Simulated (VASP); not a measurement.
# BaGa2H2 (P-3m1) in VASP: a series of runs, part 2 of 2

VASP 6.6.1.

## (3) Single point, PBEsol

Contents of INCAR:

```
ALGO = Normal
EDIFF = 1E-6
ENCUT = 520
GGA = PS
ISIF = 2
ISMEAR = 0
LASPH = T
LCHARG = F
LREAL = F
LWAVE = F
NBANDS = 27
NELM = 60
PREC = Accurate
SIGMA = 0.15
```

Contents of KPOINTS:

```
k-points
0
Gamma
  12 12 12
```

Contents of POSCAR:

```
BaGa2H2
1.0
    4.7806932371      0.0000000000      0.0000000000
   -2.3903466185      4.1402017911      0.0000000000
    0.0000000000      0.0000000000      4.3960462692
Ba Ga H
1 2 2
Direct
    0.0000000000      0.0000000000      0.0000000000
    0.3333333333      0.6666666667      0.4680000000
    0.6666666667      0.3333333333      0.5320000000
    0.3333333333      0.6666666667      0.1232000000
    0.6666666667      0.3333333333      0.8768000000
```

Potentials or basis: VASP PAW PBE potentials, release 64 (Ba_sv, Ga_d, H).

Run with:

```bash
$ cat potpaw_PBE.64/Ba_sv/POTCAR potpaw_PBE.64/Ga_d/POTCAR potpaw_PBE.64/H/POTCAR > POTCAR
$ mpirun -np 1 vasp_std > vasp.out
```

OUTCAR:

```text
EDIFF = 1E-6
   ENCUT = 520
   GGA = PS
   ISIF = 2
   ISMEAR = 0
   LASPH = T
   LREAL = F
   NELM = 60
   PREC = Accurate

 ion  position               nearest neighbor table
   1  0.000  0.000  0.000-   4 2.81   5 2.81   5 2.81   4 2.81   5 2.81   4 2.81   2 3.44   3 3.44
                             2 3.44   3 3.44   3 3.44   2 3.44   3 3.62   2 3.62   3 3.62   2 3.62
   2  0.333  0.667  0.468-   4 1.52   3 2.77   3 2.77   3 2.77   1 3.44   1 3.44   1 3.44   1 3.62
                             1 3.62   1 3.62
   3  0.667  0.333  0.532-   5 1.52   2 2.77   2 2.77   2 2.77   1 3.44   1 3.44   1 3.44   1 3.62
                             1 3.62   1 3.62
   4  0.333  0.667  0.123-   2 1.52   1 2.81   1 2.81   1 2.81
   5  0.667  0.333  0.877-   3 1.52   1 2.81   1 2.81   1 2.81

  LATTYP: Found a hexagonal cell.
 ALAT       =     4.7806932371
 C/A-ratio  =     0.9195415918

  Lattice vectors:

 A1 = (   4.7806932371,   0.0000000000,   0.0000000000)
 A2 = (  -2.3903466185,   4.1402017911,   0.0000000000)
 A3 = (   0.0000000000,   0.0000000000,   4.3960462692)

Analysis of symmetry for initial positions (statically):
=====================================================================
 Subroutine PRICEL returns:
 Original cell was already a primitive cell.

 Routine SETGRP: Setting up the symmetry group for a
 hexagonal supercell.

 Subroutine GETGRP returns: Found 12 space group operations
 (whereof 12 operations were pure point group operations)
 out of a pool of 24 trial point group operations.

The static configuration has the point symmetry D_3d.

Analysis of symmetry for dynamics (positions and initial velocities):
=====================================================================
 Subroutine PRICEL returns:
 Original cell was already a primitive cell.

 Routine SETGRP: Setting up the symmetry group for a
 hexagonal supercell.

 Subroutine GETGRP returns: Found 12 space group operations
 (whereof 12 operations were pure point group operations)
[... 122 lines left out ...]
   EFERMI =   0.00;   METHOD = LEGACY
   ISMEAR =     0;   SIGMA  =   0.15  broadening in eV -4-tet -1-fermi 0-gaus
   EFERMI_NEDOS =   21; number of points for ismear=-14 and -15
   IALGO  =     38    algorithm
   IMIX   =      4    mixing-type and parameters
     AMIX     =   0.40;   BMIX     =  1.00
     AMIX_MAG =   1.60;   BMIX_MAG =  1.00
  volume/ion in A,a.u.               =      17.40       117.44
  Fermi-wavevector in a.u.,A,eV,Ry     =   1.242065  2.347163 20.990070  1.542727
  Thomas-Fermi vector in A             =   2.376436
   LORBIT       =      0    0 simple, 1 ext, 2 COOP (PROOUT), +10 PAW based schemes
   GGA     = PS    functional components
   LHFCALC =     F    Hartree Fock is set to
   AEXX    =    0.0000 exact exchange contribution
   IVDW    =     0    specifies the selected vdW correction
   LEPSILON=     F    determine dielectric tensor
   LRPA    =     F    only Hartree local field effects (RPA)
 non-spin polarized calculation
 Gauss-broadening in eV      SIGMA  =   0.15
  energy-cutoff  :      520.00
  volume of cell :       87.01
 maximum number of plane-waves:      2368
   NGX = 17   NGY = 17   NGZ = 17

 number of electron      37.9999995 magnetization

 Free energy of the ion-electron system (eV)
  ---------------------------------------------------
  ext. energy  EPLUGINS =         0.00000000
  ---------------------------------------------------
  free energy    TOTEN  =       -17.23718126 eV

  energy without entropy =      -17.23640405  energy(sigma->0) =      -17.23679265

 E-fermi :   3.4790     XC(G=0):  -9.9117

 val. band max:        3.3424809238   @ k =   0.0833   0.0000   0.4167
 cond. band min:       3.5624198525   @ k =   0.5000   0.0000   0.0000
 fundamental gap:      0.2199389287
 Fermi energy:         3.4789791968

 k-point     1 :       0.0000    0.0000    0.0000
  band No.  band energies     occupation
      1     -24.3473      2.00000
      2     -11.2778      2.00000
      3     -11.1454      2.00000
      4     -11.0829      2.00000
      5     -11.0829      2.00000
      6     -11.0791      2.00000
[... 709 lines left out ...]
     26       8.4835      0.00000
     27       9.0827      0.00000

 [... further k-points ...]
[... 5 lines left out ...]
  --------------------------------------------------------------------------------------
  -------------------------------------------------------------------------------------
  Total       -3.3874607     -3.3874607      7.1795556     -0.0000000      0.0000000     -0.0000000
  in kB      -62.3749486    -62.3749486    132.2006240     -0.0000000      0.0000000     -0.0000000
  external PRESSURE =       2.4835756 kB  Pullay stress =       0.0000000 kB

 VOLUME and BASIS-vectors are now :
 -----------------------------------------------------------------------------
  energy-cutoff  :      520.00
  volume of cell :       87.01
      direct lattice vectors                 reciprocal lattice vectors
     4.780693237  0.000000000  0.000000000     0.209174685  0.120767060  0.000000000
    -2.390346619  4.140201791  0.000000000     0.000000000  0.241534121  0.000000000
     0.000000000  0.000000000  4.396046269     0.000000000  0.000000000  0.227477133

 POSITION                                       TOTAL-FORCE (eV/Angst)
 -----------------------------------------------------------------------------------
      0.00000      0.00000      0.00000        -0.000000      0.000000      0.000000
     -0.00000      2.76013      2.05735        -0.000000     -0.000000      1.530352
      2.39035      1.38007      2.33870         0.000000      0.000000     -1.530352
     -0.00000      2.76013      0.54159        -0.000000      0.000000     -1.875382
      2.39035      1.38007      3.85445        -0.000000      0.000000      1.875382
 -----------------------------------------------------------------------------------
    total drift:                               -0.000000      0.000000      0.000000

  FREE ENERGIE OF THE ION-ELECTRON SYSTEM (eV)
  ---------------------------------------------------
  free  energy   TOTEN  =       -17.2371812550 eV

  energy  without entropy=      -17.2364040526  energy(sigma->0) =      -17.23679265
```

OSZICAR:

```text
N       E                     dE             d eps       ncg     rms          rms(c)
DAV:   1     0.293637871467E+03    0.29364E+03   -0.18317E+04 10597   0.205E+03
DAV:   2     0.161250209473E+02   -0.27751E+03   -0.26691E+03 11466   0.459E+02
DAV:   3    -0.168197269694E+02   -0.32945E+02   -0.32560E+02 12719   0.133E+02
DAV:   4    -0.179608918976E+02   -0.11412E+01   -0.11377E+01 14363   0.243E+01
DAV:   5    -0.179916088286E+02   -0.30717E-01   -0.30689E-01 14043   0.337E+00    0.601E+00
DAV:   6    -0.173775305357E+02    0.61408E+00   -0.67390E-01 16901   0.107E+01    0.329E+00
DAV:   7    -0.172308083826E+02    0.14672E+00   -0.81556E-01 14112   0.545E+00    0.706E-01
DAV:   8    -0.172372655462E+02   -0.64572E-02   -0.13535E-01 11409   0.271E+00    0.348E-01
DAV:   9    -0.172371257130E+02    0.13983E-03   -0.93122E-03 15172   0.544E-01    0.121E-01
DAV:  10    -0.172371723667E+02   -0.46654E-04   -0.60768E-04 12802   0.171E-01    0.151E-02
DAV:  11    -0.172371815554E+02   -0.91887E-05   -0.55652E-05 15416   0.381E-02    0.114E-02
DAV:  12    -0.172371812550E+02    0.30033E-06   -0.62884E-06 11248   0.167E-02
   1 F= -.17237181E+02 E0= -.17236793E+02  d E =-.777202E-03
```

Wall time 2.4 min (1 thread of Intel Xeon 6975P-C (Granite Rapids), shared host); peak memory 0.53 GiB.

What came out:

```
Free energy            : -17.2372 eV
Pressure               : 0.2 GPa
Largest force          : 1.875 eV/Å
Band gap on the k mesh : zero (bands 19 and 20 overlap by 0.46 eV)
```

Forces in eV/Å, atoms in the order of the input:
```
Ba   0.000  0.000  0.000
Ga   0.000  0.000  1.530
Ga   0.000  0.000 -1.530
H    0.000  0.000 -1.875
H    0.000  0.000  1.875
```

Stress tensor (GPa, compression positive):
```
-6.24  0.00  0.00
 0.00 -6.24  0.00
 0.00  0.00 13.22
```

Levels at points of the mesh, in eV from the Fermi level:
```
           k point  band 15  band 16  band 17  band 18  band 19  band 20  band 21  band 22  band 23  band 24
(0.00, 0.00, 0.00)    -9.24    -5.07    -2.19    -1.01    -1.01     0.48     3.08     3.41     3.41     4.05
(0.50, 0.00, 0.00)    -7.26    -7.13    -2.38    -1.14    -0.81     0.08     2.63     3.22     3.67     3.68
(0.00, 0.00, 0.50)    -7.75    -6.61    -2.40    -0.71     0.29     0.29     0.84     0.84     1.86     1.86
(0.50, 0.00, 0.50)    -7.57    -6.07    -3.93    -3.13    -1.68     1.81     4.37     4.47     5.15     5.24
```

Caveat: the stress differs along the axes, from -6 to 13 GPa; the PAW data sets were made with another functional, which shifts forces and pressure a little; spin-orbit coupling is left out, which moves the levels of the heavy elements.

## (4) Single point, PBEsol

Contents of INCAR:

```
SYSTEM = BaGa2H2
PREC     = Accurate       ! precision mode
ENCUT    = 520            ! plane-wave cutoff, eV
EDIFF    = 1E-6           ! SCF threshold, eV
ISMEAR   = 0              ! smearing method
SIGMA    = 0.15           ! smearing width, eV
LREAL    = .FALSE.        ! projectors in reciprocal space
LASPH    = .TRUE.         ! aspherical terms in the spheres
NELM     = 60             ! most SCF steps
ALGO     = Normal         ! electronic algorithm
ISIF     = 2              ! what is computed and relaxed
LWAVE    = .FALSE.        ! write WAVECAR
LCHARG   = .TRUE.         ! write CHGCAR
GGA      = PS             ! functional
LELF     = .TRUE.         ! ELF
LVHAR    = .TRUE.       
NBANDS   = 27             ! bands
```

Contents of KPOINTS:

```
Automatic mesh
0
G
  12 12 12
  0 0 0
```

Edit POSCAR of step 3 so:

```diff
@@ -2,5 +2,5 @@
 1.0
-    4.7806932371      0.0000000000      0.0000000000
-   -2.3903466185      4.1402017911      0.0000000000
-    0.0000000000      0.0000000000      4.3960462692
+    4.2615746832      0.0000000000      0.0000000000
+   -2.1307873416      3.6906319358      0.0000000000
+    0.0000000000      0.0000000000      5.5322755309
 Ba Ga H
```

Run with:

```bash
$ cat potpaw_PBE.64/Ba_sv/POTCAR potpaw_PBE.64/Ga_d/POTCAR potpaw_PBE.64/H/POTCAR > POTCAR
$ mpirun -np 1 vasp_std > vasp.out
```

Run time: 2.2 min. Hardware: 1 thread of Intel Xeon 6975P-C (Granite Rapids), shared host; peak memory 0.53 GiB.

It converged, with:

```
Free energy            : -17.2430 eV
Pressure               : 0.7 GPa
Largest force          : 0.904 eV/Å
Band gap on the k mesh : zero (bands 19 and 20 overlap by 1.48 eV)
```

Forces on the atoms (eV/Å):
```
Ba   0.000  0.000  0.000
Ga   0.000  0.000 -0.430
Ga   0.000  0.000  0.430
H    0.000  0.000  0.904
H    0.000  0.000 -0.904
```

Stress tensor (GPa, compression positive):
```
 5.79  0.00  0.00
 0.00  5.79  0.00
 0.00  0.00 -9.36
```

Levels at points of the mesh, in eV from the Fermi level:
```
           k point  band 15  band 16  band 17  band 18  band 19  band 20  band 21  band 22  band 23  band 24
(0.00, 0.00, 0.00)    -9.40    -4.18    -4.12     0.17     0.17     0.76     3.40     3.40     3.62     3.97
(0.50, 0.00, 0.00)    -7.03    -6.51    -3.72    -2.16    -0.70    -0.62     1.72     2.50     2.94     5.57
(0.00, 0.00, 0.50)    -8.54    -6.31    -2.02     0.49     0.86     0.86     1.38     1.78     1.78     2.69
(0.50, 0.00, 0.50)    -7.59    -5.61    -4.05    -3.03    -1.21     2.16     2.47     2.81     3.80     5.25
```

Caveat: the stress differs along the axes, from -9 to 6 GPa; the PAW data sets were made with another functional, which shifts forces and pressure a little; spin-orbit coupling is left out, which moves the levels of the heavy elements.

## (5) Single point, PBEsol

Contents of INCAR:

```
PREC     = Accurate       # precision mode
ENCUT    = 520            # plane-wave cutoff, eV
EDIFF    = 1E-7           # SCF threshold, eV
ISMEAR   = 0              # smearing method
SIGMA    = 0.15           # smearing width, eV
LREAL    = F              # projectors in reciprocal space
LASPH    = T              # aspherical terms in the spheres
NELM     = 100            # most SCF steps
ALGO     = Normal         # electronic algorithm
ISIF     = 2              # what is computed and relaxed
LWAVE    = F              # write WAVECAR
LCHARG   = F              # write CHGCAR
GGA      = PS             # functional
NBANDS   = 27             # bands
```

Contents of KPOINTS:

```
Automatic mesh
0
Gamma
  12 12 12
```

Edit POSCAR of step 4 so:

```diff
@@ -2,5 +2,5 @@
 1.0
-    4.2615746832      0.0000000000      0.0000000000
-   -2.1307873416      3.6906319358      0.0000000000
-    0.0000000000      0.0000000000      5.5322755309
+    4.6562316296      0.0000000000      0.0000000000
+   -2.3281158148      4.0324148772      0.0000000000
+    0.0000000000      0.0000000000      4.6342008858
 Ba Ga H
```

Potentials or basis: VASP PAW PBE potentials, release 64 (Ba_sv, Ga_d, H).

Run with:

```bash
$ cat potpaw_PBE.64/Ba_sv/POTCAR potpaw_PBE.64/Ga_d/POTCAR potpaw_PBE.64/H/POTCAR > POTCAR
$ mpirun -np 1 vasp_std > vasp.out
```

OUTCAR:

```text
PREC = Accurate
   ENCUT = 520
   EDIFF = 1E-7
   ISMEAR = 0
   LREAL = F
   LASPH = T
   NELM = 100
   ISIF = 2
   GGA = PS

 ion  position               nearest neighbor table
   1  0.000  0.000  0.000-   4 2.75   5 2.75   5 2.75   4 2.75   5 2.75   4 2.75   2 3.45   3 3.45
                             2 3.45   3 3.45   3 3.45   2 3.45   3 3.65   2 3.65   3 3.65   2 3.65
   2  0.333  0.667  0.468-   4 1.60   3 2.70   3 2.70   3 2.70   1 3.45   1 3.45   1 3.45   1 3.65
                             1 3.65   1 3.65
   3  0.667  0.333  0.532-   5 1.60   2 2.70   2 2.70   2 2.70   1 3.45   1 3.45   1 3.45   1 3.65
                             1 3.65   1 3.65
   4  0.333  0.667  0.123-   2 1.60   1 2.75   1 2.75   1 2.75
   5  0.667  0.333  0.877-   3 1.60   1 2.75   1 2.75   1 2.75

  LATTYP: Found a hexagonal cell.
 ALAT       =     4.6562316296
 C/A-ratio  =     0.9952685464

  Lattice vectors:

 A1 = (   4.6562316296,   0.0000000000,   0.0000000000)
 A2 = (  -2.3281158148,   4.0324148772,   0.0000000000)
 A3 = (   0.0000000000,   0.0000000000,   4.6342008858)

Analysis of symmetry for initial positions (statically):
=====================================================================
[... 175 lines left out ...]
  free energy    TOTEN  =       -17.64987802 eV

  energy without entropy =      -17.64811975  energy(sigma->0) =      -17.64899889

 E-fermi :   3.5211     XC(G=0):  -9.9113

 val. band max:        3.4749484585   @ k =   0.0833   0.0000   0.4167
 cond. band min:       3.5509359404   @ k =   0.4167   0.0000   0.0833
 fundamental gap:      0.0759874819
 Fermi energy:         3.5211133332

 k-point     1 :       0.0000    0.0000    0.0000
  band No.  band energies     occupation
      1     -24.3098      2.00000
      2     -11.2233      2.00000
      3     -11.0753      2.00000
      4     -11.0753      2.00000
      5     -11.0721      2.00000
      6     -11.0721      2.00000
[... 709 lines left out ...]
     26       8.3002      0.00000
     27       8.8863      0.00000

 [... further k-points ...]
[... 5 lines left out ...]
  --------------------------------------------------------------------------------------
  -------------------------------------------------------------------------------------
  Total       -2.2376970     -2.2376970      2.9256150      0.0000000      0.0000000     -0.0000000
  in kB      -41.2037962    -41.2037962     53.8707621      0.0000000      0.0000000     -0.0000000
  external PRESSURE =      -9.5122768 kB  Pullay stress =       0.0000000 kB

 VOLUME and BASIS-vectors are now :
 -----------------------------------------------------------------------------
  energy-cutoff  :      520.00
  volume of cell :       87.01
      direct lattice vectors                 reciprocal lattice vectors
     4.656231630  0.000000000  0.000000000     0.214765948  0.123995178  0.000000000
    -2.328115815  4.032414877  0.000000000     0.000000000  0.247990356  0.000000000
     0.000000000  0.000000000  4.634200886     0.000000000  0.000000000  0.215786934

 POSITION                                       TOTAL-FORCE (eV/Angst)
 -----------------------------------------------------------------------------------
      0.00000      0.00000      0.00000         0.000000     -0.000000      0.000000
     -0.00000      2.68828      2.16881         0.000000      0.000000      0.659048
      2.32812      1.34414      2.46539        -0.000000      0.000000     -0.659048
     -0.00000      2.68828      0.57093         0.000000     -0.000000     -0.805891
      2.32812      1.34414      4.06327         0.000000     -0.000000      0.805891
 -----------------------------------------------------------------------------------
    total drift:                               -0.000000      0.000000      0.000000

  FREE ENERGIE OF THE ION-ELECTRON SYSTEM (eV)
  ---------------------------------------------------
  free  energy   TOTEN  =       -17.6498780214 eV

  energy  without entropy=      -17.6481197497  energy(sigma->0) =      -17.64899889
```

It took 2.7 min on 1 thread of Intel Xeon 6975P-C (Granite Rapids), shared host; peak memory 0.54 GiB.

Results:

- Free energy: -17.6499 eV
- Pressure: -1.0 GPa
- Largest force: 0.806 eV/Å
- Band gap on the k mesh: zero (bands 19 and 20 overlap by 0.41 eV)

Forces in eV/Å, atoms in the order of the input:
```
Ba   0.000  0.000  0.000
Ga   0.000  0.000  0.659
Ga   0.000  0.000 -0.659
H    0.000  0.000 -0.806
H    0.000  0.000  0.806
```

Stress tensor (GPa, compression positive):
```
-4.12  0.00  0.00
 0.00 -4.12  0.00
 0.00  0.00  5.39
```

Levels at points of the mesh, in eV from the Fermi level:
| k point | band 16 | band 17 | band 18 | band 19 | band 20 | band 21 | band 22 | band 23 |
| --- | --- | --- | --- | --- | --- | --- | --- | --- |
| (0.00, 0.00, 0.00) | -4.81 | -2.74 | -0.79 | -0.79 | 0.38 | 3.31 | 3.57 | 3.57 |
| (0.50, 0.00, 0.00) | -7.00 | -2.72 | -1.55 | -0.81 | -0.07 | 2.17 | 3.09 | 3.26 |
| (0.00, 0.00, 0.50) | -6.57 | -2.29 | -0.36 | 0.34 | 0.34 | 1.09 | 1.09 | 1.90 |
| (0.50, 0.00, 0.50) | -5.96 | -3.96 | -3.15 | -1.64 | 1.81 | 4.57 | 4.67 | 4.95 |

Caveat: the stress differs along the axes, from -4 to 5 GPa; the PAW data sets were made with another functional, which shifts forces and pressure a little; spin-orbit coupling is left out, which moves the levels of the heavy elements.

## (6) Summary

```tsv
cell	gap on the mesh (eV)	pressure (GPa)	largest force (eV/Å)
a = 4.456, b = 4.456, c = 5.061 Å, angles 90.0, 90.0, 120.0°, 5 atoms	none	-1.2	0.35
a = 4.781, b = 4.781, c = 4.396 Å, angles 90.0, 90.0, 120.0°, 5 atoms	none	0.2	1.88
a = 4.262, b = 4.262, c = 5.532 Å, angles 90.0, 90.0, 120.0°, 5 atoms	none	0.7	0.90
a = 4.656, b = 4.656, c = 4.634 Å, angles 90.0, 90.0, 120.0°, 5 atoms	none	-1.0	0.81
```

Alike in all rows: task single point; level PBEsol; potentials or basis VASP PAW PBE potentials, release 64 (Ba_sv, Ga_d, H); no spin polarisation; k mesh 12 × 12 × 12; cutoff (eV) 520; smearing gaussian 0.15 eV.

Caveats: the PAW data sets were made with another functional, which shifts forces and pressure a little; spin-orbit coupling is left out, which moves the levels of the heavy elements; the stress differs along the axes, from -6 to 13 GPa (at least some runs); the stress differs along the axes, from -9 to 6 GPa (at least some runs); the stress differs along the axes, from -4 to 5 GPa (at least some runs).

Total energies depend on the potentials used, so only differences within one code and one set of settings carry meaning.

The gap in the log of VASP goes by the Fermi energy; the results here count the filled bands.